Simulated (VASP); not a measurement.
**Si: single point with PBE**

The system is Si.

```
Si
1.0
    -3.38111    3.38111    1.94707
     3.38111   -3.38111    1.94707
     3.38111    3.38111   -1.94707
Si
4
Direct
  0.17838 0.17838 0.35677
  0.82162 0.82162 0.64323
  0.17838 0.82162 0.00000
  0.82162 0.17838 0.00000
```

This cell differs from its parent crystal: volume scaled by 1.03, then relaxed in part.

```json
{"Program": "VASP 6.6.1", "Task": "single point", "Functional": "PBE", "Potentials or basis": "VASP PAW PBE potentials, release 64 (Si)", "Cutoff": "520 eV", "k mesh": "10 × 10 × 10", "Occupations": "gaussian, width 0.01 eV", "Spin": "no spin polarisation", "Dipole correction": "no", "Further INCAR settings": "ALGO = Normal; EDIFF = 1e-06; NBANDS = 16"}
```

| Item | Value |
| --- | --- |
| Pressure | -2.3 GPa |
| Band gap on the k mesh | 0.45 eV, indirect (least direct gap 0.51 eV) |

Levels at points of the mesh, in eV from the valence-band top:
```
           k point  band 5  band 6  band 7  band 8  band 9  band 10  band 11  band 12
(0.00, 0.00, 0.00)   -3.57   -1.37   -1.37   -0.51    1.51     1.52     1.52     2.37
(0.50, 0.00, 0.00)   -4.12   -3.30   -2.23   -1.35    0.96     2.33     3.07     3.51
(0.50, 0.50, 0.00)   -2.67   -1.85   -1.76   -1.49    1.66     1.97     2.00     3.88
(0.50, 0.50, 0.50)   -2.75   -0.16    0.00    0.00    0.51     2.71     3.42     4.02
```

It took 58 s on 1 thread of Intel(R) Xeon(R) 6975P-C (Granite Rapids), on a shared host, peak memory 0.28 GiB.

 A k mesh can miss the band edges.
